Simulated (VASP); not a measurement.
Sn is modelled in the cubic space group Fd-3m, origin choice 1 (No. 227), the diamond structure, Pearson symbol cF8. Conventional cell: a = 6.7327 Å, b = 6.7327 Å, c = 6.7327 Å, α = 90.00°, β = 90.00°, γ = 90.00°. Sn on 8a sees 4 Sn at 2.915 Å (tetrahedral). (Neighbours: up to the widest gap in distance over summed covalent radii, below 1.35, at either atom.)
(The calculation used a cell of 2 atoms; values per cell refer to that cell.)

Method: RPBE GGA, VASP's PBE PAW potentials (set 64) (plane waves; VASP). Numerical set-up: 520 eV cut-off, 9×9×9 Γ-centred mesh, first-order Methfessel-Paxton smearing of 0.10 eV, potentials Sn_d.

### Question
Give the energy at these volumes per atom, relative to the lowest: 35.80, 36.95, 38.09, 39.23, 40.37 Å³.

### Answer
16.0, 3.9, 0.0, 2.8, 11.4 meV/atom. A third-order Birch-Murnaghan fit gives B0 = 31.4 GPa and B0′ = 4.8.

Measured: bulk modulus 42.8 GPa at 0 K (computed value off by -26.7 %), as given by Daniel Mejia-Rodriguez et al., Physical Review B (2018), arXiv:1807.09216 [0 K value with the zero-point phonon effect removed]; a 6.477 Å at 0 K (computed value off by +3.9 %), as given by Daniel Mejia-Rodriguez et al., Physical Review B (2018), arXiv:1807.09216 [static lattice: zero-point anharmonic expansion removed].

The compound is Sn in the diamond structure, grey tin, stable below 13 °C. It was relaxed first, which changed the volume by +12 %.
